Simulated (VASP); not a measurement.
Sn2PdAu: single point with PBEsol

Sn2PdAu:

```
CELL_PARAMETERS angstrom
4.16310 0.00000 0.00000
-2.08155 3.60535 0.00000
0.00000 0.00000 5.57221
ATOMIC_POSITIONS crystal
Sn 0.33333 0.66667 0.23461
Sn 0.66667 0.33333 0.76539
Pd 0.00000 0.00000 0.00000
Au 0.00000 0.00000 0.50000
```

```json
{
 "Program": "VASP 6.6.1",
 "Task": "single point",
 "Functional": "PBEsol",
 "Potentials or basis": "VASP PAW PBE potentials, release 64 (Sn_d, Pd, Au)",
 "Cutoff": "520 eV",
 "k mesh": "7 × 7 × 5",
 "Occupations": "fermi-dirac, width 0.1 eV",
 "Spin": "no spin polarisation",
 "Dipole correction": "no",
 "Further INCAR settings": "ALGO = Normal; EDIFF = 1e-06; NBANDS = 32"
}
```

```json
{
  "Pressure": "0.0 GPa",
  "Largest force": "0.007 eV/Å"
}
```

Forces in eV/Å, atoms in the order of the input:
```
Sn   0.000  0.000  0.007
Sn   0.000  0.000 -0.007
Pd   0.000  0.000  0.000
Au   0.000  0.000  0.000
```

Stress tensor (GPa, compression positive):
```
-0.01  0.00  0.00
 0.00 -0.01  0.00
 0.00  0.00 -0.09
```

Levels at points of the mesh, in eV from the Fermi level:
```csv
k point,band 22,band 23,band 24,band 25,band 26,band 27
"(0.00, 0.00, 0.00)",-2.70,-0.24,1.71,1.71,3.66,4.17
```

Run time: 42 s on 1 thread of AMD EPYC 9R45 96-Core Processor (Zen 5) (shared host), peak memory 0.22 GiB.

Caveat: the PAW data sets were made with another functional, which shifts forces and pressure a little; spin-orbit coupling is left out, which moves the levels of the heavy elements.
